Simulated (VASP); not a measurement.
**HgTe (zinc blende): computed properties**

Computed with PBEsol GGA, VASP's PBE PAW potentials (set 64) (plane waves; VASP).

```
Property                                                                                                  Result
----------------------------------  ----------------------------------------------------------------------------
space group                                                                                          F-43m (216)
cell                                a = 6.5154 Å, b = 6.5154 Å, c = 6.5154 Å, α = 90.00°, β = 90.00°, γ = 90.00°
volume per atom                                                                                    34.57 Å³/atom
band gap (over mesh and band path)                                      none (metal, semimetal or under 0.01 eV)
band gap with spin-orbit coupling                                       none (metal, semimetal or under 0.01 eV)
density                                                                                               7.88 g/cm³
```

```
HgTe
1.0
    0.00000     3.25770     3.25770
    3.25770     0.00000     3.25770
    3.25770     3.25770     0.00000
Hg Te
1 1
Direct
  0.00000   0.00000   0.00000
  0.25000   0.25000   0.25000
```

Measured: a 6.460 Å (computed value off by +0.9 %), as given by R. J. Cava et al., Journal of Materials Chemistry C (2013), arXiv:1302.1059. The calculation is for a static lattice, while the measured a holds thermal and zero-point effects, which are part of the difference. Unless said otherwise, spin-orbit coupling is left out, though it shifts the bands of the heavy elements here.

The compound is HgTe in the zinc blende structure. It was relaxed first. Symmetry was kept, so distortions that lower it aren't found.
